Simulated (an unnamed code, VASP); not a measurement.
# Cross-check of VN between VASP and the unnamed code

Aim: how closely do two programs agree when they are given the same cell, functional and k mesh? The cell is taken from a series of runs on this material, whose earlier steps may have relaxed, scaled, displaced or heated it; both programs get it as it stands.

Main program and level: unnamed code; plane waves, with VASP 6.6.1 beside it; RPBE.

## (1) Set-up

The structure is cubic, space group Fm-3m (No. 225). The conventional cell has a = 4.133 Å, b = 4.133 Å, c = 4.133 Å, α = 90.00°, β = 90.00°, γ = 90.00°. V has 6 N at 2.07 Å nearest. N has 6 V at 2.07 Å nearest. Farther neighbours and most contacts between anions are not listed.

## (2) the unnamed code: relaxation of cell and atoms, RPBE

The unnamed code runs on its default PAW (the set named soft_2) files.

The relaxed volume is the usual yardstick between codes: in a stiff, nearly cubic crystal its relative difference is about their pressure difference at one cell divided by the bulk modulus.

input.yaml

```yaml
crystal:
  lattice:
    - [0.0, 2.0664, 2.0664]
    - [2.0664, 0.0, 2.0664]
    - [2.0664, 2.0664, 0.0]
  atoms:
    - { symbol: V, position: [0.5, 0.5, 0.5], spin: 2.0 }
    - { symbol: "N", position: [0.0, 0.0, 0.0] }
magnetization:
  spin_polarized: true
kpoints:
  mp_grid: { grid: [11, 11, 11] }
scf:
  occupations: { method: fermi_dirac, width: 0.05 }
hamiltonian:
  xc: rpbe
  pseudopotentials: { kind: paw }
relax:
  f_tol: 0.01
  max_steps: 60
  cell: { stress_tol: 0.02 }
output:
  forces: true
  stress: true
```

The run is started by

```bash
> dft run input.yaml --threads 4 --pin off --max-ram 8192MiB --backend cpu --events-out ev --progress --plain --runs-dir out
```

Numbers of over 12 decimals in the logs are rounded to 6 here.

The log of the run:

```text
Engine: dft, aarch64-unknown-linux-gnu
Pseudopotentials: kind: paw
Pseudopotential: V, paw, valence charge 13, recommended cutoff 420 eV (normal), V.paw
Pseudopotential: N, paw, valence charge 5, recommended cutoff 420 eV (normal), N.paw
Functional definition: RPBE
  parameter kappa = 0.804
  parameter beta = 0.066725
  exchange = rpbe_x(kappa = kappa, mu = beta*pi^2/3)
  correlation = pbe_c(beta = beta)
Crystal: 2 atoms, lattice volume = 17.647 Å³
Basis set: ecut = 420 eV, 331 PW (Γ), exchange–correlation on 40×40×40 points (8 copies of the dense FFT grid, shifted against one another)
Bands: 14, of which v1, the nominal top of the filled ones, is band 9 counted from 1 (8 counted from 0)
Symmetry: 48 space group operations
Space group: Fm-3m (ITA 225), of the structure as read, at distance tolerance 2.6e-5 Å
Magnetic group: BNS 225.116 (UNI 1618), of the structure as read, at distance tolerance 2.6e-5 Å
k-points: 56 of 1331
Non-local potential: V, projectors of the file, l = 0: 3, l = 1: 2, l = 2: 3, l = 3: 1
Non-local potential: N, projectors of the file, l = 0: 2, l = 1: 2, l = 2: 1
PAW form: soft (Blöchl's): semilocal exchange-correlation on the pseudo side does not see the compensation charge
PAW frozen core: V, regenerated for the run's functional, and the local potential with it (the file was generated under x = pbe(κ = 0.804, μ = 0.219515), c = pbe(β = 0.066725))
PAW frozen core: N, regenerated for the run's functional, and the local potential with it (the file was generated under x = pbe(κ = 0.804, μ = 0.219515), c = pbe(β = 0.066725))
PAW one-centre angular grid: V, 590 points (default); XC on 64 Gauss nodes
PAW one-centre angular grid: N, 110 points (default); XC on 64 Gauss nodes
Initial density: superposition of atomic densities (chi_scale 0.1, normalization cell, long waves kept (reshape's long-wave potential 0.00 eV rms))
Starting moments: Σ|m| = 2 μB on 1 of 2 sites
Initial wavefunctions: pseudopotential atomic-orbital guess
Functional: x = rpbe, c = pbe(β = 0.066725)
SCF iter   1: F=—  HF=-3304.132738 eV  |F-HF|=—  |Δ(HF+E_count)|=         —  Δρ=7.06e-2 (↑7.06e-2 ↓4.76e-2)  dr2=1.71e0  dr2_m=2.43e-1  M=1.331 μB ∫|m|=1.428 μB  β_m=0.30  ethr=3.10e-3  ⟨swp⟩=4.1  Hψ=6878  notcnv=0
Mixer restart at iter 1: flushing history
preconditioner: auto → none  [metal: Δε(μ)=0.016 eV  Ē_g=11.386 eV  σ=0.050 eV  W_gap=0.08  n_scr=8 (ndim 8)  ℏωp=28.0 eV  f_vac=0.000  D(μ)=1.91/eV (n_scr^D=26)  sad-step TF]
SCF iter   2: F=—  HF=-3303.616285 eV  |F-HF|=—  |Δ(HF+E_count)|=   5.16e-1  Δρ=3.83e-2 (↑3.83e-2 ↓3.10e-2)  dr2=3.39e-1  dr2_m=1.18e-1  M=1.299 μB ∫|m|=1.409 μB  β_m=0.44  ethr=3.10e-3  ⟨swp⟩=2.0  Hψ=2929  notcnv=0  defer=46
SCF iter   3: F=—  HF=-3303.806514 eV  |F-HF|=—  |Δ(HF+E_count)|=   1.90e-1  Δρ=2.15e-2 (↑1.68e-2 ↓2.15e-2)  dr2=2.59e-2  dr2_m=4.57e-2  M=1.163 μB ∫|m|=1.291 μB  β_m=0.72  ethr=1.88e-3  ⟨swp⟩=2.2  Hψ=2105  notcnv=0  defer=46
SCF iter   4: F=—  HF=-3304.195879 eV  |F-HF|=—  |Δ(HF+E_count)|=         —  Δρ=4.90e-2 (↑4.90e-2 ↓3.88e-2)  dr2=2.95e-2  dr2_m=3.09e-1  M=0.502 μB ∫|m|=0.584 μB  β_m=0.72  ethr=1.44e-4  ⟨swp⟩=2.7  Hψ=3506  notcnv=0  defer=41
Mixer restart at iter 4: flushing history
SCF iter   5: F=—  HF=-3304.167126 eV  |F-HF|=—  |Δ(HF+E_count)|=   2.88e-2  Δρ=2.81e-2 (↑1.21e-2 ↓2.81e-2)  dr2=9.34e-2  dr2_m=5.43e-2  M=0.426 μB ∫|m|=0.482 μB  β_m=0.86  ethr=1.44e-4  ⟨swp⟩=2.8  Hψ=3511  notcnv=0  defer=33
SCF iter   6: F=—  HF=-3304.229767 eV  |F-HF|=—  |Δ(HF+E_count)|=   6.26e-2  Δρ=3.85e-2 (↑3.85e-2 ↓1.60e-2)  dr2=4.17e-1  dr2_m=4.40e-2  M=0.257 μB ∫|m|=0.287 μB  β_m=0.63  ethr=1.44e-4  ⟨swp⟩=3.1  Hψ=3957  notcnv=0  defer=18  recentre
SCF iter   7: F=—  HF=-3304.156557 eV  |F-HF|=—  |Δ(HF+E_count)|=   7.32e-2  Δρ=7.62e-3 (↑7.62e-3 ↓7.52e-3)  dr2=2.29e-5  dr2_m=9.27e-3  M=0.210 μB ∫|m|=0.229 μB  β_m=0.78  ethr=1.44e-4  ⟨swp⟩=2.8  Hψ=3836  notcnv=0  defer=16
SCF iter   8: F=—  HF=-3304.157422 eV  |F-HF|=—  |Δ(HF+E_count)|=   8.65e-4  Δρ=2.96e-3 (↑2.77e-3 ↓2.96e-3)  dr2=2.92e-5  dr2_m=1.32e-3  M=0.063 μB ∫|m|=0.066 μB  β_m=0.66  ethr=1.27e-7  ⟨swp⟩=2.9  Hψ=3773  notcnv=0  defer=13
SCF iter   9: F=—  HF=-3304.157409 eV  |F-HF|=—  |Δ(HF+E_count)|=   1.37e-5  Δρ=1.74e-3 (↑1.74e-3 ↓1.71e-3)  dr2=3.00e-6  dr2_m=4.79e-4  M=0.037 μB ∫|m|=0.038 μB  β_m=0.83  ethr=1.27e-7  ⟨swp⟩=2.1  Hψ=2666  notcnv=0  defer=13
SCF iter  10: F=—  HF=-3304.157415 eV  |F-HF|=—  |Δ(HF+E_count)|=   6.50e-6  Δρ=7.24e-4 (↑7.24e-4 ↓6.93e-4)  dr2=4.59e-6  dr2_m=8.03e-5  M=0.014 μB ∫|m|=0.014 μB  β_m=0.92  ethr=1.67e-8  ⟨swp⟩=2.8  Hψ=2781  notcnv=0  defer=13
SCF iter  11: F=—  HF=-3304.157413 eV  |F-HF|=—  |Δ(HF+E_count)|=   1.94e-6  Δρ=2.83e-5 (↑2.83e-5 ↓1.63e-5)  dr2=8.85e-8  dr2_m=6.41e-8  M=0.001 μB ∫|m|=0.001 μB  β_m=0.96  ethr=1.67e-8  ⟨swp⟩=2.3  Hψ=2703  notcnv=0  defer=13
[...]
SCF iter   9: F=—  HF=-3304.158396 eV  |F-HF|=—  |Δ(HF+E_count)|=  1.82e-11  Δρ=3.93e-8 (↑3.93e-8 ↓3.50e-8)  dr2=1.68e-14  dr2_m=2.20e-13  M=0.000 μB ∫|m|=0.000 μB  β_m=0.95  ethr=1.00e-12  ⟨swp⟩=1.6  Hψ=1675  notcnv=0
SCF iter  10: F=-3304.158396 eV  HF=-3304.158396 eV  |F-HF|=9.09e-13  |Δ(HF+E_count)|=    0.00e0  Δρ=3.51e-9 (↑3.51e-9 ↓1.87e-9)  dr2=1.41e-15  dr2_m=6.11e-16  M=0.000 μB ∫|m|=0.000 μB  ethr=1.00e-12  ⟨swp⟩=2.9  Hψ=4879  notcnv=0
the starting moments were not kept: the SCF closed with an absolute magnetisation of 1.7e-7 μB, where they sum to 2 μB in size (1 site). That is at most 0.1 of that sum. Measured as dr2_m measures the in/out step, that magnetisation stands 2.2e-14 eV from none, at or under the dr2_threshold of 3.2e-12 eV: it is no larger than a step whose dr2_m would equal this threshold.
SCF 4 converged in 10 iterations: F = -3304.158396 eV  dr2 = 1.41e-15
relax step   4: F+E_penalty+E_count = -3304.15839578 eV  Δ(F+E_penalty+E_count) = -6.114e-4 eV  max|allowed force component| = 1.141e-29 eV/Å  Δτ_max = 0.0000 Å  P = +0.035 GPa  Ω = 17.770 Å³  stress off target by 3.49e-2 GPa  SCF on the basis re-selected at this cell (its energy is not comparable with the rows above)  (10 SCF iters)
[...]
relax step   5: F+E_penalty+E_count = -3304.15838882 eV  Δ(F+E_penalty+E_count) = +6.961e-6 eV  max|allowed force component| = 7.810e-29 eV/Å  Δτ_max = 0.0000 Å  P = +0.000 GPa  Ω = 17.772 Å³  energy of the carried Pulay correction = -7.186e-6 eV  (8 SCF iters, dr2 threshold 3.04e-9 eV, accepted)
[...]
relax step   6: F+E_penalty+E_count = -3304.15838882 eV  Δ(F+E_penalty+E_count) = -3.956e-11 eV  max|allowed force component| = 7.810e-29 eV/Å  Δτ_max = 0.0000 Å  P = +0.001 GPa  Ω = 17.772 Å³  stress off target by 8.27e-4 GPa  SCF on the basis re-selected at this cell (its energy is not comparable with the rows above)  (4 SCF iters)
basis re-selected at this cell: Δ(F+E_penalty+E_count) = -3.956e-11 eV, ΔP = +0.000 GPa vs the last step (what re-selecting the basis moved, of the pressure what is left beyond the Pulay correction that the steps carried, after the strain that the cell walked since its last selection, with what the two solves' SCF thresholds leave and, on support functions, any second-order correction that the steps lacked; it is no  [...]
SCF converged after 4 iterations
Magnetization: -0.0000 μB (9.0000 up, 9.0000 down)
Absolute magnetization: 0.0000 μB (∫|ρ↑−ρ↓|, with the PAW one-centre terms)
Spin contamination: 0.0000 ħ² per cell (⟨S²⟩ above its minimum at these occupations)
Per-site moments (μB) at R_I (Å): [(-3.9908261353802167e-7, 0.854404), (2.01693264735398e-8, 0.854404)]
Free energy (F): -3304.158389 eV
Harris-Foulkes:  -3304.158389 eV  (|F-HF|=2.73e-12)
Internal energy: -3304.143046 eV  (E = F + TS)
E sigma→0 (E₀):  -3304.150717 eV
Entropy (-TS):   -0.015343 eV (-7.672 meV/atom)
Fermi energy:    18.263122 eV
--- Per-component energies (eV) ---
  E_band       = -107.175237
  E_kinetic    = 468.755557
  E_local      = -966.704161  (includes V_loc(G=0)·N_el)
  E_nonlocal   = -3.423006
  E_hartree    = 426.003438
  E_xc         = -191.809282
  E_vxc        = -243.188351  (∫ρ·V_xc dr)
  E_paw        = -1244.782562  (= ΣΔE_a)
  E_vpaw       = -214.622543  (= ΣTr[D̂ρ^β])
  E_aug_tail   = 0.000357  (compensation charges beyond the density's cutoff)
  E_ewald      = -1792.113245
  E_core_change = -0.070142  (= ΣΔE_core)
  E_smearing   = -0.015343  (= −TS)
  E_closure    = 0.000000  (closes the sum)
  Σ components = -3304.158389   (vs F -3304.158389, Δ=0.00e0)
--- Forces (eV/Å), atoms counted from 1 ---
  atom   1  V      0.00000000    -0.00000000     0.00000000
  atom   2  N     -0.00000000     0.00000000    -0.00000000
  max |Σ_I F_I| component: 1.47e-28 eV/Å
--- Stress (GPa, compression-positive) ---
        0.000827      -0.000000      -0.000000
       -0.000000       0.000827      -0.000000
       -0.000000      -0.000000       0.000827
  P = ⅓ Tr σ = 0.0008 GPa (0.008 kbar)
--- Relaxed structure (4 steps of the walk, 4 accepted, 2 SCFs on fresh bases) ---
  F+E_penalty+E_count = -3304.15838882 eV   max|allowed force component| = 7.810e-29 eV/Å   (the final SCF, on the basis selected at the relaxed cell)
  cell:  # Å, volume = 17.7725 Å³
    - [0, 2.071282, 2.071282]
    - [2.071282, 0, 2.071282]
    - [2.071282, 2.071282, 0]
  atoms:
    - { symbol: V, position: [0.500000, 0.500000, 0.500000] }
    - { symbol: N, position: [0, 0, 0] }
```

Elapsed: 3.5 s, on 4 threads of Arm Neoverse V2, shared host; peak memory 0.3 GiB.

(Part 1 of 2 ends here.)

[Lines on the potential files, build, host, timing and source positions are cut from VASP's logs without a mark.]

[Logs are printed without paths, hosts, clocks, repeated set-up lines and the standing remarks that a program may print on its own settings, such as how far it seeks lower states.]

[Hosts, paths, dates, database ids (printed as entryN), source tags and the programs' standing remarks are cut or masked in the printed files.]

[VASP runs that did not converge can be left out without a line of their own.]
